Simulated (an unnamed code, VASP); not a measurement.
# Si in VASP and in the unnamed code

Contents of INCAR:

```
  PREC = Accurate
  ENCUT = 520
  EDIFF = 1E-7
  ISMEAR = 0
  SIGMA = 0.05
  LREAL = F
  LASPH = T
  NELM = 60
  ALGO = Normal
  ISIF = 2
  LWAVE = F
  LCHARG = F
  GGA = PE
  NBANDS = 16
```

Contents of KPOINTS:

```
Automatic mesh
0
Gamma
  12 12 6
```

Contents of POSCAR:

```
Si
1.0
    3.9946794941      0.0000000000      0.0000000000
   -1.9973397471      3.4594939219      0.0000000000
    0.0000000000      0.0000000000      5.9153213949
Si
4
Direct
    0.3333333333      0.6666666667      0.0440780254
    0.6666666667      0.3333333333      0.5440780254
    0.3333333333      0.6666666667      0.4559219746
    0.6666666667      0.3333333333      0.9559219746
```

Input for the unnamed code:

```yaml
crystal:
  lattice:
    - [3.9946794941, 0.0, 0.0]
    - [-1.9973397471, 3.4594939219, 0.0]
    - [0.0, 0.0, 5.9153213949]
  atoms:
    - { symbol: Si, position: [0.3333333333, 0.6666666667, 0.0440780254] }
    - { symbol: Si, position: [0.6666666667, 0.3333333333, 0.5440780254] }
    - { symbol: Si, position: [0.3333333333, 0.6666666667, 0.4559219746] }
    - { symbol: Si, position: [0.6666666667, 0.3333333333, 0.9559219746] }
basis:
  ecutwfc: 420
kpoints:
  mp_grid: { grid: [12, 12, 6] }
hamiltonian:
  xc: pbe
  pseudopotentials: { kind: paw, paw: { folder: soft_1 } }
scf:
  occupations: { method: gaussian, width: 0.05 }
output:
  forces: true
  stress: true
  eigenvalues: true
```

Alike in both runs: task single point; functional PBE; k mesh 12 × 12 × 6; occupations gaussian, width 0.05 eV; no spin polarisation.

|  | VASP | unnamed code |
| --- | --- | --- |
| version | VASP 6.6.1 | unnamed code |
| potentials or method | VASP PAW PBE potentials, release 64 (Si), cutoff 520 eV | scalar-relativistic, plane waves, PAW |
| valence electrons in the cell | 16 | 16 |

The unnamed code gave:

| Property | Result |
| --- | --- |
| gap on the k mesh at the Fermi level (eV) | none |
| pressure (GPa) | -0.7 |
| traceless stress, the component that is largest in VASP (GPa) | 5.83 |
| rms of the force components (eV/Å) | 0.661 |

Problem. Estimate VASP's values.

Solution. gap on the k mesh at the Fermi level (eV): none; pressure (GPa): -0.8; traceless stress, the component that is largest in VASP (GPa): 5.88; rms of the force components (eV/Å): 0.662.

Atom by atom the forces differ by 0.001 eV/Å (rms over components). A gap of «none» marks a metal or a gap that the smearing closes.

Time and hardware:

- unnamed code: 4.5 s of wall time on 2 threads of an Arm Neoverse N1, started by `dft run input.yaml --threads 2 --pin off --max-ram 4096MiB --backend cpu --events-out ev --progress --plain --runs-dir out`.

Each time is that of a single run on a shared host, so it is rough. A time includes anything else that the run computed. The unnamed code was a development build.
